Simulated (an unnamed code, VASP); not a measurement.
## CoC in two plane-wave programs

Wanted: the spread between two codes on one cell, functional and k mesh. The cell is taken from a series of runs on this material, whose earlier steps may have relaxed, scaled, displaced or heated it; both programs get it as it stands.

Method: plane waves, with VASP 6.6.1 beside it; PBE, in the unnamed code.

### Step 1. Set-up

Symmetry: Cmcm, No. 63, orthorhombic system. Conventional cell: a = 3.624 Å, b = 6.937 Å, c = 2.525 Å, α = 90.00°, β = 90.00°, γ = 90.00°. Nearest to Co lie 1 C at 1.91 Å. Nearest to C lie 2 C at 1.49 Å and 1 Co at 1.91 Å. As first built, before any earlier steps moved the atoms or strained the cell (in the runner's words): invented: FeB (Cmcm) with Co for Fe, C for B. Farther neighbours are not listed.

### Step 2. The unnamed code: relaxation of cell and atoms, PBE

The unnamed code runs on its default PAW (the set named soft_2) files.

The relaxed volume is the usual yardstick between codes: in a stiff, nearly cubic crystal its relative difference is about their pressure difference at one cell divided by the bulk modulus.

input.yaml

```yaml
crystal:
  lattice:
    - [1.811813, -3.46833133, 0.0]
    - [1.811813, 3.46833133, 0.0]
    - [0.0, 0.0, 2.52497691]
  atoms:
    - { symbol: Co, position: [0.83227689, 0.16772311, 0.75], spin: 2.0 }
    - { symbol: Co, position: [0.16772311, 0.83227689, 0.25], spin: 2.0 }
    - { symbol: C, position: [0.55700978, 0.44299022, 0.75] }
    - { symbol: C, position: [0.44299022, 0.55700978, 0.25] }
magnetization:
  spin_polarized: true
kpoints:
  mp_grid: { grid: [14, 14, 18] }
hamiltonian:
  xc: pbe
scf:
  occupations: { method: fermi_dirac, width: 0.1 }
  lower_state_search: "off"
relax:
  adjacent_minimum: "off"
  f_tol: 0.01
  max_steps: 60
  cell: {}
```

Command:

```
$ dft run input.yaml --threads 2 --pin off --max-ram 5120MiB --backend cpu --events-out ev --progress --plain --runs-dir out
```

Numbers of over 12 decimals in the logs are rounded to 6 here.

The log of the run:

```text
Engine: dft, aarch64-unknown-linux-gnu
Pseudopotentials: kind: paw
Pseudopotential: Co, paw, valence charge 17, recommended cutoff 420 eV (normal), Co.paw
Pseudopotential: C, paw, valence charge 4, recommended cutoff 420 eV (normal), C.paw
Functional definition: PBE
  parameter kappa = 0.804
  parameter beta = 0.066725
  exchange = pbe_x(kappa = kappa, mu = beta*pi^2/3)
  correlation = pbe_c(beta = beta)
Crystal: 4 atoms, lattice volume = 31.734 Å³
Basis set: ecut = 420 eV, 633 PW (Γ), exchange–correlation on 54×54×36 points (8 copies of the dense FFT grid, shifted against one another)
Bands: 28, of which v1, the nominal top of the filled ones, is band 21 counted from 1 (20 counted from 0)
Symmetry: 8 space group operations
Space group: Cmcm (ITA 63), of the structure as read, at distance tolerance 3.2e-5 Å
Magnetic group: BNS 63.457 (UNI 555), of the structure as read, at distance tolerance 3.2e-5 Å
k-points: 570 of 3528
Non-local potential: Co, projectors of the file, l = 0: 3, l = 1: 2, l = 2: 3, l = 3: 1
Non-local potential: C, projectors of the file, l = 0: 2, l = 1: 2, l = 2: 1
PAW form: soft (Blöchl's): semilocal exchange-correlation on the pseudo side does not see the compensation charge
PAW one-centre angular grid: Co, 590 points (default); XC on 64 Gauss nodes
PAW one-centre angular grid: C, 110 points (default); XC on 64 Gauss nodes
Initial density: superposition of atomic densities (chi_scale 0.1, normalization cell)
Starting moments: Σ|m| = 4 μB on 2 of 4 sites
Initial wavefunctions: pseudopotential atomic-orbital guess
Functional: x = pbe(κ = 0.804, μ = 0.219515), c = pbe(β = 0.066725)
SCF iter   1: F=—  HF=-10751.676339 eV  |F-HF|=—  |Δ(HF+E_count)|=         —  Δρ=5.43e-2 (↑5.43e-2 ↓5.14e-2)  dr2=1.62e0  dr2_m=3.75e-1  M=2.896 μB ∫|m|=2.994 μB  β_m=0.30  ethr=3.10e-3  ⟨swp⟩=5.3  Hψ=109887  notcnv=0
preconditioner: auto → none  [metal: Δε(μ)=0.000 eV  Ē_g=9.908 eV  σ=0.100 eV  W_gap=0.00  n_scr=8 (ndim 8)  ℏωp=33.6 eV  f_vac=0.000  D(μ)=3.92/eV (n_scr^D=56)  sad-step TF]
SCF iter   2: F=—  HF=-10751.593794 eV  |F-HF|=—  |Δ(HF+E_count)|=   8.25e-2  Δρ=4.60e-2 (↑4.42e-2 ↓4.60e-2)  dr2=8.51e-1  dr2_m=3.58e-1  M=2.701 μB ∫|m|=2.838 μB  β_m=0.30  ethr=3.10e-3  ⟨swp⟩=1.6  Hψ=43353  notcnv=0  defer=165
SCF iter   3: F=—  HF=-10751.433613 eV  |F-HF|=—  |Δ(HF+E_count)|=   1.60e-1  Δρ=4.13e-2 (↑4.13e-2 ↓2.43e-2)  dr2=1.32e-1  dr2_m=2.93e-1  M=2.583 μB ∫|m|=2.745 μB  β_m=0.30  ethr=2.03e-3  ⟨swp⟩=2.0  Hψ=53317  notcnv=0  defer=417
SCF iter   4: F=—  HF=-10751.452749 eV  |F-HF|=—  |Δ(HF+E_count)|=   1.91e-2  Δρ=3.66e-2 (↑2.87e-2 ↓3.66e-2)  dr2=2.60e-2  dr2_m=3.05e-1  M=2.402 μB ∫|m|=2.588 μB  β_m=0.30  ethr=3.15e-4  ⟨swp⟩=2.3  Hψ=49662  notcnv=0  defer=536
SCF iter   5: F=—  HF=-10751.487603 eV  |F-HF|=—  |Δ(HF+E_count)|=   3.49e-2  Δρ=3.01e-2 (↑2.52e-2 ↓3.01e-2)  dr2=8.42e-3  dr2_m=2.20e-1  M=2.326 μB ∫|m|=2.519 μB  β_m=0.30  ethr=6.19e-5  ⟨swp⟩=1.0  Hψ=32919  notcnv=0  defer=537
SCF iter   6: F=—  HF=-10751.509601 eV  |F-HF|=—  |Δ(HF+E_count)|=   2.20e-2  Δρ=2.36e-2 (↑2.31e-2 ↓2.36e-2)  dr2=2.58e-4  dr2_m=1.58e-1  M=2.265 μB ∫|m|=2.462 μB  β_m=0.30  ethr=2.00e-5  ⟨swp⟩=1.7  Hψ=40830  notcnv=0  defer=537
SCF iter   7: F=—  HF=-10751.523078 eV  |F-HF|=—  |Δ(HF+E_count)|=   1.35e-2  Δρ=2.09e-2 (↑2.02e-2 ↓2.09e-2)  dr2=2.89e-4  dr2_m=1.23e-1  M=2.201 μB ∫|m|=2.401 μB  β_m=0.30  ethr=6.13e-7  ⟨swp⟩=2.0  Hψ=56132  notcnv=0  defer=537
SCF iter   8: F=—  HF=-10751.532410 eV  |F-HF|=—  |Δ(HF+E_count)|=   9.33e-3  Δρ=1.82e-2 (↑1.78e-2 ↓1.82e-2)  dr2=1.42e-4  dr2_m=9.40e-2  M=2.148 μB ∫|m|=2.348 μB  β_m=0.30  ethr=6.13e-7  ⟨swp⟩=2.3  Hψ=56407  notcnv=0  defer=532
SCF iter   9: F=—  HF=-10751.539138 eV  |F-HF|=—  |Δ(HF+E_count)|=   6.73e-3  Δρ=1.61e-2 (↑1.61e-2 ↓1.49e-2)  dr2=5.06e-4  dr2_m=7.00e-2  M=2.106 μB ∫|m|=2.306 μB  β_m=0.30  ethr=3.37e-7  ⟨swp⟩=2.3  Hψ=55608  notcnv=0  defer=531
SCF iter  10: F=—  HF=-10751.543978 eV  |F-HF|=—  |Δ(HF+E_count)|=   4.84e-3  Δρ=1.46e-2 (↑1.37e-2 ↓1.46e-2)  dr2=3.99e-4  dr2_m=5.81e-2  M=2.057 μB ∫|m|=2.257 μB  β_m=0.30  ethr=3.37e-7  ⟨swp⟩=2.5  Hψ=57229  notcnv=0  defer=539
Mixer restart at iter 10: flushing history
spin-set hold released at iteration 10 (site moments contracting): the magnetisation degrees of freedom join the quasi-Newton model from the next iteration; the mixer history was flushed
SCF iter  11: F=—  HF=-10751.547687 eV  |F-HF|=—  |Δ(HF+E_count)|=   3.71e-3  Δρ=1.27e-2 (↑1.27e-2 ↓1.20e-2)  dr2=9.43e-5  dr2_m=4.41e-2  M=2.024 μB ∫|m|=2.221 μB  β_m=0.37  ethr=3.37e-7  ⟨swp⟩=2.2  Hψ=47703  notcnv=0  defer=539
SCF iter  12: F=—  HF=-10751.568909 eV  |F-HF|=—  |Δ(HF+E_count)|=   2.12e-2  Δρ=1.90e-2 (↑3.20e-3 ↓1.90e-2)  dr2=8.79e-2  dr2_m=2.73e-2  M=1.855 μB ∫|m|=2.047 μB  β_m=0.38  ethr=2.24e-7  ⟨swp⟩=3.7  Hψ=84889  notcnv=0  defer=539
[...]
SCF iter   3: F=—  HF=-10751.566248 eV  |F-HF|=—  |Δ(HF+E_count)|=   6.32e-5  Δρ=9.10e-5 (↑5.85e-5 ↓9.10e-5)  dr2=4.25e-6  dr2_m=1.30e-7  M=1.756 μB ∫|m|=1.925 μB  β_m=0.37  ethr=1.74e-9  ⟨swp⟩=2.6  Hψ=57156  notcnv=0  recentre
SCF iter   4: F=—  HF=-10751.566251 eV  |F-HF|=—  |Δ(HF+E_count)|=   2.24e-6  Δρ=6.91e-6 (↑6.91e-6 ↓5.00e-6)  dr2=5.91e-9  dr2_m=6.03e-9  M=1.756 μB ∫|m|=1.924 μB  β_m=0.42  ethr=1.74e-9  ⟨swp⟩=2.2  Hψ=49383  notcnv=0
SCF iter   5: F=—  HF=-10751.566251 eV  |F-HF|=—  |Δ(HF+E_count)|=   3.36e-8  Δρ=5.35e-6 (↑4.30e-6 ↓5.35e-6)  dr2=1.07e-9  dr2_m=6.66e-9  M=1.756 μB ∫|m|=1.924 μB  β_m=0.71  ethr=1.41e-11  ⟨swp⟩=2.1  Hψ=51147  notcnv=0
SCF iter   6: F=—  HF=-10751.566251 eV  |F-HF|=—  |Δ(HF+E_count)|=   2.78e-9  Δρ=4.72e-6 (↑1.64e-6 ↓4.72e-6)  dr2=3.15e-9  dr2_m=1.70e-9  M=1.756 μB ∫|m|=1.924 μB  β_m=0.66  ethr=2.55e-12  ⟨swp⟩=2.0  Hψ=51064  notcnv=0
SCF iter   7: F=—  HF=-10751.566250 eV  |F-HF|=—  |Δ(HF+E_count)|=   4.61e-7  Δρ=1.73e-6 (↑9.05e-7 ↓1.73e-6)  dr2=4.97e-10  dr2_m=1.12e-10  M=1.756 μB ∫|m|=1.925 μB  β_m=0.73  ethr=2.55e-12  ⟨swp⟩=2.0  Hψ=53637  notcnv=0
SCF iter   8: F=-10751.566250 eV  HF=-10751.566250 eV  |F-HF|=4.55e-11  |Δ(HF+E_count)|=  2.36e-11  Δρ=3.62e-7 (↑2.83e-7 ↓3.62e-7)  dr2=2.38e-11  dr2_m=1.03e-11  M=1.756 μB ∫|m|=1.925 μB  ethr=1.00e-12  ⟨swp⟩=2.7  Hψ=119285  notcnv=0
SCF 8 converged in 8 iterations: F = -10751.566250 eV  dr2 = 2.38e-11
relax step   8: F+E_penalty+E_count = -10751.56625021 eV  Δ(F+E_penalty+E_count) = -1.255e-3 eV  max|allowed force component| = 4.521e-4 eV/Å  Δτ_max = 0.0000 Å  P = +0.056 GPa  Ω = 32.173 Å³  stress off target by 8.94e-2 GPa  SCF on the basis re-selected at this cell (its energy is not comparable with the rows above)  (8 SCF iters)
[...]
relax step   9: F+E_penalty+E_count = -10751.56622300 eV  Δ(F+E_penalty+E_count) = +2.721e-5 eV  max|allowed force component| = 1.431e-5 eV/Å  Δτ_max = 0.0003 Å  P = +0.001 GPa  Ω = 32.184 Å³  energy of the carried Pulay correction = -2.991e-5 eV  (6 SCF iters, dr2 threshold 2.00e-8 eV, accepted)
[...]
relax step  10: F+E_penalty+E_count = -10751.56625227 eV  Δ(F+E_penalty+E_count) = -2.926e-5 eV  max|allowed force component| = 3.224e-5 eV/Å  Δτ_max = 0.0000 Å  P = +0.002 GPa  Ω = 32.184 Å³  stress off target by 3.45e-3 GPa  SCF on the basis re-selected at this cell (its energy is not comparable with the rows above)  (7 SCF iters)
basis re-selected at this cell: Δ(F+E_penalty+E_count) = -2.926e-5 eV, ΔP = +0.001 GPa vs the last step (what re-selecting the basis moved, of the pressure what is left beyond the Pulay correction that the steps carried, after the strain that the cell walked since its last selection, with what the two solves' SCF thresholds leave and, on support functions, any second-order correction that the steps lacked; it is no m [...]
SCF converged after 7 iterations
Magnetization: 1.7592 μB (21.8796 up, 20.1204 down)
Absolute magnetization: 1.9285 μB (∫|ρ↑−ρ↓|, with the PAW one-centre terms)
Spin contamination: 0.0236 ħ² per cell (⟨S²⟩ above its minimum at these occupations)
Per-site moments (μB) at R_I (Å): [(0.862074, 0.790708), (0.862074, 0.790708), (-0.00460877, 0.613447), (-0.00460877, 0.613447)]
Free energy (F): -10751.566252 eV
Harris-Foulkes:  -10751.566252 eV  (|F-HF|=1.09e-11)
Internal energy: -10751.432321 eV  (E = F + TS)
E sigma→0 (E₀):  -10751.499286 eV
Entropy (-TS):   -0.133932 eV (-33.483 meV/atom)
Fermi energy:    18.119393 eV
--- Per-component energies (eV) ---
  E_band       = -445.727198
  E_kinetic    = 1087.120717
  E_local      = -6307.088080  (includes V_loc(G=0)·N_el)
  E_nonlocal   = 972.959642
  E_hartree    = 2665.409189
  E_xc         = -413.648298
  E_vxc        = -529.098206  (∫ρ·V_xc dr)
  E_paw        = -3234.269268  (= ΣΔE_a)
  E_vpaw       = -1000.439437  (= ΣTr[D̂ρ^β])
  E_aug_tail   = 0.000233  (compensation charges beyond the density's cutoff)
  E_ewald      = -5521.916455
  E_smearing   = -0.133932  (= −TS)
  E_closure    = 0.000000  (closes the sum)
  Σ components = -10751.566252   (vs F -10751.566252, Δ=0.00e0)
--- Forces (eV/Å), atoms counted from 1 ---
  atom   1  Co     0.00000000    -0.00000193     0.00000000
  atom   2  Co     0.00000000     0.00000193     0.00000000
  atom   3  C      0.00000000    -0.00003224     0.00000000
  atom   4  C      0.00000000     0.00003224     0.00000000
  max |Σ_I F_I| component: 0.00e0 eV/Å
--- Stress (GPa, compression-positive) ---
        0.003454       0.000000       0.000000
        0.000000       0.002712       0.000000
        0.000000       0.000000      -0.000773
  P = ⅓ Tr σ = 0.0018 GPa (0.018 kbar)
--- Relaxed structure (8 steps of the walk, 7 accepted, 2 SCFs on fresh bases) ---
  F+E_penalty+E_count = -10751.56625227 eV   max|allowed force component| = 3.224e-5 eV/Å   (the final SCF, on the basis selected at the relaxed cell)
  cell:  # Å, volume = 32.1843 Å³
    - [1.825935, -3.488985, 0.0]
    - [1.825935, 3.488985, 0.0]
    - [0.0, 0.0, 2.525977]
  atoms:
    - { symbol: Co, position: [0.830962, 0.169038, 0.75] }
    - { symbol: Co, position: [0.169038, 0.830962, 0.25] }
    - { symbol: C, position: [0.556259, 0.443741, 0.75] }
    - { symbol: C, position: [0.443741, 0.556259, 0.25] }
```

Run time: 5.4 min. Hardware: 2 threads of Arm Neoverse V1, shared host; peak memory 0.93 GiB.

In the SCF lines HF is the Harris–Foulkes energy and dr2 the Hartree energy of the density residual, in eV; the loop may stop once dr2 is under the threshold and the program's other checks hold. Hψ counts applications of the Hamiltonian.

[end of part 1 of 2]

[Lines on the potential files, build, host, timing and source positions are cut from VASP's logs without a mark.]

[Logs are printed without paths, hosts, clocks, repeated set-up lines and the standing remarks that a program may print on its own settings, such as how far it seeks lower states.]

[Hosts, paths, dates, database ids (printed as entryN), source tags and the programs' standing remarks are cut or masked in the printed files.]

[VASP runs that did not converge can be left out without a line of their own.]
